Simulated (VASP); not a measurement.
# HfRu (P4mm) in VASP: a series of runs

The runs below take HfRu through single point, with PBEsol.

Program: VASP 6.6.1. These are calculated values, not measurements. Logs are shortened: lines on timing, memory, paths and dates and some standing lists are left out, and cuts for length are marked.

**1. The cell of the first run**

Symmetry: P4mm, No. 99, tetragonal system. The conventional cell has a = 3.225 Å, b = 3.225 Å, c = 3.225 Å, α = 90.00°, β = 90.00°, γ = 90.00°. Hf (site symmetry 4mm) has 8 Ru at 2.75 to 2.84 Å and 6 Hf at 3.23 Å within 3.6 Å. Within 3.6 Å of Ru (site symmetry 4mm) lie 8 Hf at 2.75 to 2.84 Å and 6 Ru at 3.23 Å.

**2. Single point, PBEsol**

INCAR reads:

```
PREC = Accurate
ENCUT = 520
EDIFF = 1E-7
ISMEAR = 0
SIGMA = 0.15
LREAL = F
LASPH = T
NELM = 100
ALGO = Fast
ISIF = 2
LWAVE = F
LCHARG = F
GGA = PS
NBANDS = 19
```

KPOINTS reads:

```
regular mesh
0
Gamma
  14 14 14
```

POSCAR reads:

```
HfRu
1.0
    3.2250000000      0.0000000000      0.0000000000
    0.0000000000      3.2250000000      0.0000000000
    0.0000000000      0.0000000000      3.2250000000
Hf Ru
1 1
Direct
    0.0000000000      0.0000000000      0.0000000000
    0.4767441860      0.5000000000      0.5000000000
```

Potentials or basis: VASP PAW PBE potentials, release 64 (Hf_pv, Ru_pv).

Started as:

```
$ cat potpaw_PBE.64/Hf_pv/POTCAR potpaw_PBE.64/Ru_pv/POTCAR > POTCAR
$ mpirun -np 1 vasp_std > vasp.out
```

OUTCAR:

```text
PREC = Accurate
   ENCUT = 520
   EDIFF = 1E-7
   ISMEAR = 0
   LREAL = F
   LASPH = T
   NELM = 100
   ISIF = 2
   GGA = PS

 ion  position               nearest neighbor table
   1  0.000  0.000  0.000-   2 2.75   2 2.75   2 2.75   2 2.75   2 2.84   2 2.84   2 2.84   2 2.84

   2  0.477  0.500  0.500-   1 2.75   1 2.75   1 2.75   1 2.75   1 2.84   1 2.84   1 2.84   1 2.84

  LATTYP: Found a simple cubic cell.
 ALAT       =     3.2250000000

  Lattice vectors:

 A1 = (   3.2250000000,   0.0000000000,   0.0000000000)
 A2 = (   0.0000000000,   3.2250000000,   0.0000000000)
 A3 = (   0.0000000000,   0.0000000000,   3.2250000000)

Analysis of symmetry for initial positions (statically):
=====================================================================
 Subroutine PRICEL returns:
 Original cell was already a primitive cell.

 Routine SETGRP: Setting up the symmetry group for a
 simple cubic supercell.

 Subroutine GETGRP returns: Found  8 space group operations
 (whereof  8 operations were pure point group operations)
 out of a pool of 48 trial point group operations.

The static configuration has the point symmetry C_4v.

Analysis of symmetry for dynamics (positions and initial velocities):
=====================================================================
 Subroutine PRICEL returns:
 Original cell was already a primitive cell.

 Routine SETGRP: Setting up the symmetry group for a
 simple cubic supercell.

 Subroutine GETGRP returns: Found  8 space group operations
 (whereof  8 operations were pure point group operations)
 out of a pool of 48 trial point group operations.

The dynamic configuration has the point symmetry C_4v.

 Subroutine INISYM returns: Found  8 space group operations
 (whereof  8 operations are pure point group operations),
 and found     1 'primitive' translations

----------------------------------------------------------------------------------------

                                     Primitive cell

  volume of cell :      33.5420

  direct lattice vectors                    reciprocal lattice vectors
     3.225000000  0.000000000  0.000000000     0.310077519  0.000000000  0.000000000
     0.000000000  3.225000000  0.000000000     0.000000000  0.310077519  0.000000000
     0.000000000  0.000000000  3.225000000     0.000000000  0.000000000  0.310077519

  length of vectors
     3.225000000  3.225000000  3.225000000     0.310077519  0.310077519  0.310077519

  position of ions in fractional coordinates (direct lattice)
     0.000000000  0.000000000  0.000000000
     0.476744186  0.500000000  0.500000000

  ion indices of the primitive-cell ions
   primitive index   ion index
                 1           1
                 2           2

----------------------------------------------------------------------------------------

 KPOINTS: regular mesh

Automatic generation of k-mesh.
 Grid dimensions read from file:
 generate k-points for:   14   14   14

 Generating k-lattice:

  Cartesian coordinates                     Fractional coordinates (reciprocal lattice)
     0.022148394  0.000000000  0.000000000     0.071428571  0.000000000  0.000000000
     0.000000000  0.022148394  0.000000000     0.000000000  0.071428571  0.000000000
     0.000000000  0.000000000  0.022148394     0.000000000  0.000000000  0.071428571

  Length of vectors
     0.022148394  0.022148394  0.022148394

  Shift w.r.t. Gamma in fractional coordinates (k-lattice)
     0.000000000  0.000000000  0.000000000

 Subroutine IBZKPT returns following result:
 ===========================================

 Found    288 irreducible k-points:

 Following reciprocal coordinates:
            Coordinates               Weight
  0.000000  0.000000  0.000000      1.000000
  0.071429  0.000000  0.000000      2.000000
  0.000000  0.071429  0.000000      4.000000
  0.142857  0.000000  0.000000      2.000000
  0.000000  0.142857  0.000000      4.000000
  0.214286  0.000000  0.000000      2.000000
[... 16 lines left out ...]
  0.071429  0.000000  0.214286      8.000000
  0.285714  0.071429  0.000000      8.000000
 [... further k-points ...]
   k-points           NKPTS =    288   k-points in BZ     NKDIM =    288   number of bands    NBANDS=     19
   number of dos      NEDOS =    301   number of ions     NIONS =      2
   total plane-waves  NPLWV =  13824
   dimension x,y,z NGX =    24 NGY =   24 NGZ =   24
   dimension x,y,z NGXF=    48 NGYF=   48 NGZF=   48
   ions per type =               1   1
   NGX,Y,Z   is equivalent  to a cutoff of  12.37, 12.37, 12.37 a.u.
   NGXF,Y,Z  is equivalent  to a cutoff of  24.74, 24.74, 24.74 a.u.
 SYSTEM =  unknown system
   PREC   = accura    normal or accurate (medium, high low for compatibility)
   ISTART =      0    job   : 0-new  1-cont  2-samecut
   ICHARG =      2    charge: 1-file 2-atom 10-const
   ISPIN  =      1    spin polarized calculation?
   LNONCOLLINEAR =      F non collinear calculations
   LSORBIT =      F    spin-orbit coupling
   LASPH  =      T    aspherical Exc in radial PAW
   ENCUT  =  520.0 eV  38.22 Ry    6.18 a.u.   6.00  6.00  6.00*2*pi/ulx,y,z
   NELM   =    100;   NELMIN=  2; NELMDL= -5     # of ELM steps
   EDIFF  = 0.1E-06   stopping-criterion for ELM
   LREAL  =      F    real-space projection
   EDIFFG = 0.1E-05   stopping-criterion for IOM
   NSW    =      0    number of steps for IOM
   IBRION =     -1    ionic relax: 0-MD 1-quasi-New 2-CG
   NFREE  =      0    steps in history (QN), initial steepest desc. (CG)
   ISIF   =      2    stress and relaxation
   ISYM   =      2    0-nonsym 1-usesym 2-fastsym
   POTIM  = 0.5000    time-step for ionic-motion
   TEBEG  =    0.0;   TEEND  =   0.0 temperature during run
   PSTRESS=    0.0 pullay stress
   NELECT =      24.0000    total number of electrons
   NUPDOWN=      -1.0000    fix difference up-down
   EMIN   =  10.00;   EMAX   =-10.00  energy-range for DOS
   EFERMI =   0.00;   METHOD = LEGACY
   ISMEAR =     0;   SIGMA  =   0.15  broadening in eV -4-tet -1-fermi 0-gaus
   EFERMI_NEDOS =   21; number of points for ismear=-14 and -15
   IALGO  =     68    algorithm
   IMIX   =      4    mixing-type and parameters
     AMIX     =   0.40;   BMIX     =  1.00
     AMIX_MAG =   1.60;   BMIX_MAG =  1.00
  volume/ion in A,a.u.               =      16.77       113.18
  Fermi-wavevector in a.u.,A,eV,Ry     =   1.464251  2.767033 29.171312  2.144031
  Thomas-Fermi vector in A             =   2.580249
   LORBIT       =      0    0 simple, 1 ext, 2 COOP (PROOUT), +10 PAW based schemes
   GGA     = PS    functional components
   LHFCALC =     F    Hartree Fock is set to
   AEXX    =    0.0000 exact exchange contribution
   IVDW    =     0    specifies the selected vdW correction
   LEPSILON=     F    determine dielectric tensor
   LRPA    =     F    only Hartree local field effects (RPA)
 non-spin polarized calculation
 RMM-DIIS sequential band-by-band and
 Gauss-broadening in eV      SIGMA  =   0.15
  energy-cutoff  :      520.00
  volume of cell :       33.54
 maximum number of plane-waves:       922
 NGX is ok and might be reduce to    24
   NGX = 11   NGY = 11   NGZ = 11

 number of electron      24.0000009 magnetization

 Free energy of the ion-electron system (eV)
  ---------------------------------------------------
  ext. energy  EPLUGINS =         0.00000000
  ---------------------------------------------------
  free energy    TOTEN  =       -22.22743047 eV

  energy without entropy =      -22.22186736  energy(sigma->0) =      -22.22464892

 E-fermi :   8.5124     XC(G=0): -12.8911

 val. band max:        8.5098736606   @ k =   0.5000   0.3571   0.0714
 cond. band min:       8.5125265758   @ k =   0.1429   0.5000   0.5000
 fundamental gap:      0.0026529152
 Fermi energy:         8.5123585238

 k-point     1 :       0.0000    0.0000    0.0000
  band No.  band energies     occupation
      1     -34.0906      2.00000
      2     -34.0906      2.00000
      3     -34.0891      2.00000
      4     -21.9249      2.00000
      5     -21.9221      2.00000
      6     -21.9221      2.00000
[... 11 lines left out ...]
     18      16.9629      0.00000
     19      16.9715      0.00000

 k-point     2 :       0.0714    0.0000    0.0000
  band No.  band energies     occupation
      1     -34.0932      2.00000
      2     -34.0900      2.00000
      3     -34.0900      2.00000
      4     -21.9460      2.00000
      5     -21.9216      2.00000
      6     -21.9216      2.00000
[... 11 lines left out ...]
     18      16.6887      0.00000
     19      17.5707      0.00000

 k-point     3 :       0.0000    0.0714    0.0000
  band No.  band energies     occupation
      1     -34.0947      2.00000
      2     -34.0900      2.00000
      3     -34.0885      2.00000
      4     -21.9433      2.00000
      5     -21.9244      2.00000
      6     -21.9216      2.00000
[... 11 lines left out ...]
     18      16.6102      0.00000
     19      17.5946      0.00000

 k-point     4 :       0.1429    0.0000    0.0000
  band No.  band energies     occupation
      1     -34.1047      2.00000
      2     -34.0882      2.00000
      3     -34.0882      2.00000
      4     -22.0049      2.00000
      5     -21.9203      2.00000
      6     -21.9203      2.00000
[... 11 lines left out ...]
     18      15.8597      0.00000
     19      18.8221      0.00000

 k-point     5 :       0.0000    0.1429    0.0000
  band No.  band energies     occupation
      1     -34.1063      2.00000
      2     -34.0882      2.00000
      3     -34.0868      2.00000
      4     -22.0021      2.00000
      5     -21.9229      2.00000
      6     -21.9204      2.00000
[... 11 lines left out ...]
     18      15.7838      0.00000
     19      18.8388      0.00000

 k-point     6 :       0.2143    0.0000    0.0000
  band No.  band energies     occupation
      1     -34.1214      2.00000
      2     -34.0857      2.00000
      3     -34.0857      2.00000
      4     -22.0888      2.00000
      5     -21.9184      2.00000
      6     -21.9184      2.00000
[... 11 lines left out ...]
     18      14.9718      0.00000
     19      20.2795      0.00000

 k-point     7 :       0.0000    0.2143    0.0000
  band No.  band energies     occupation
      1     -34.1229      2.00000
      2     -34.0857      2.00000
      3     -34.0843      2.00000
      4     -22.0861      2.00000
      5     -21.9208      2.00000
      6     -21.9187      2.00000
[... 11 lines left out ...]
     18      14.8981      0.00000
     19      20.2687      0.00000

 k-point     8 :       0.2857    0.0000    0.0000
  band No.  band energies     occupation
      1     -34.1397      2.00000
      2     -34.0829      2.00000
      3     -34.0829      2.00000
      4     -22.1804      2.00000
      5     -21.9162      2.00000
      6     -21.9162      2.00000
[... 256 lines left out ...]
 k-point    20 :       0.0714    0.0000    0.1429
  band No.  band energies     occupation
      1     -34.1059      2.00000
      2     -34.0909      2.00000
      3     -34.0876      2.00000
      4     -22.0017      2.00000
      5     -21.9424      2.00000
      6     -21.9197      2.00000
[... 11 lines left out ...]
     18      16.2355      0.00000
     19      18.4931      0.00000

 k-point    21 :       0.2143    0.0714    0.0000
  band No.  band energies     occupation
      1     -34.1212      2.00000
      2     -34.0901      2.00000
      3     -34.0852      2.00000
      4     -22.0871      2.00000
      5     -21.9373      2.00000
      6     -21.9173      2.00000
[... 11 lines left out ...]
     18      15.3490      0.00000
     19      19.8570      0.00000

 k-point    22 :       0.0000    0.2143    0.0714
  band No.  band energies     occupation
      1     -34.1227      2.00000
      2     -34.0900      2.00000
      3     -34.0838      2.00000
      4     -22.0845      2.00000
      5     -21.9376      2.00000
      6     -21.9197      2.00000
[... 11 lines left out ...]
     18      15.2931      0.00000
     19      19.8573      0.00000

 k-point    23 :       0.0714    0.0000    0.2143
  band No.  band energies     occupation
      1     -34.1227      2.00000
      2     -34.0887      2.00000
      3     -34.0851      2.00000
      4     -22.0845      2.00000
      5     -21.9398      2.00000
      6     -21.9176      2.00000
[... 11 lines left out ...]
     18      15.2992      0.00000
     19      19.8213      0.00000

 k-point    24 :       0.2857    0.0714    0.0000
  band No.  band energies     occupation
      1     -34.1397      2.00000
      2     -34.0875      2.00000
      3     -34.0824      2.00000
      4     -22.1776      2.00000
      5     -21.9345      2.00000
      6     -21.9149      2.00000
[... 11 lines left out ...]
     18      14.6710      0.00000
     19      21.1813      0.00000

 [... further k-points ...]
[... 5 lines left out ...]
  --------------------------------------------------------------------------------------
  -------------------------------------------------------------------------------------
  Total       -0.8255404     -0.7902202     -0.7902202      0.0000000      0.0000000      0.0000000
  in kB      -39.4329946    -37.7458784    -37.7458784      0.0000000      0.0000000      0.0000000
  external PRESSURE =     -38.3082505 kB  Pullay stress =       0.0000000 kB

 VOLUME and BASIS-vectors are now :
 -----------------------------------------------------------------------------
  energy-cutoff  :      520.00
  volume of cell :       33.54
      direct lattice vectors                 reciprocal lattice vectors
     3.225000000  0.000000000  0.000000000     0.310077519  0.000000000  0.000000000
     0.000000000  3.225000000  0.000000000     0.000000000  0.310077519  0.000000000
     0.000000000  0.000000000  3.225000000     0.000000000  0.000000000  0.310077519

 POSITION                                       TOTAL-FORCE (eV/Angst)
 -----------------------------------------------------------------------------------
      0.00000      0.00000      0.00000        -0.468462      0.000000     -0.000000
      1.53750      1.61250      1.61250         0.468462     -0.000000      0.000000
 -----------------------------------------------------------------------------------
    total drift:                                0.000353     -0.000000     -0.000000

  FREE ENERGIE OF THE ION-ELECTRON SYSTEM (eV)
  ---------------------------------------------------
  free  energy   TOTEN  =       -22.2274304725 eV

  energy  without entropy=      -22.2218673625  energy(sigma->0) =      -22.22464892
```

Run time: 3 min. Hardware: 1 thread of Intel Xeon 8259CL, shared host; peak memory 0.29 GiB.

Results:

```
Free energy            : -22.2274 eV
Pressure               : -3.8 GPa
Largest force          : 0.468 eV/Å
Band gap on the k mesh : zero (bands 12 and 13 overlap by 1.61 eV)
```

Forces on the atoms (eV/Å):
```
Hf  -0.468  0.000  0.000
Ru   0.468  0.000  0.000
```

Levels at points of the mesh, in eV from the Fermi level:
| k point | band 8 | band 9 | band 10 | band 11 | band 12 | band 13 | band 14 | band 15 | band 16 | band 17 |
| --- | --- | --- | --- | --- | --- | --- | --- | --- | --- | --- |
| (0.00, 0.00, 0.00) | -5.03 | -5.00 | -1.68 | -1.65 | -1.65 | 2.02 | 2.09 | 5.66 | 5.66 | 5.71 |
| (0.50, 0.00, 0.00) | -3.96 | -3.37 | -1.81 | -1.81 | -0.97 | -0.92 | 1.12 | 1.45 | 1.45 | 4.18 |
| (0.00, 0.50, 0.00) | -3.97 | -3.35 | -1.94 | -1.82 | -0.97 | -0.82 | 1.13 | 1.49 | 1.50 | 4.18 |
| (0.50, 0.50, 0.00) | -5.09 | -3.21 | -3.21 | -0.01 | 0.66 | 1.19 | 1.28 | 2.88 | 5.67 | 5.67 |
| (0.00, 0.50, 0.50) | -5.08 | -3.19 | -3.19 | -0.01 | 0.69 | 1.22 | 1.22 | 2.81 | 5.59 | 5.59 |
| (0.50, 0.50, 0.50) | -3.01 | -3.00 | -1.86 | -1.85 | -1.85 | 0.06 | 0.06 | 6.30 | 6.30 | 6.85 |

Caveat: the cell differs from its parent crystal (all Ru atoms moved +0.075 Å, as atom 2 towards its neighbour atom 2 (Ru) at 3.225 Å); the cell stands under tension; the PAW data sets were made with another functional, which shifts forces and pressure a little; spin-orbit coupling is left out, which moves the levels of the heavy elements.

[end of part 1 of 2]
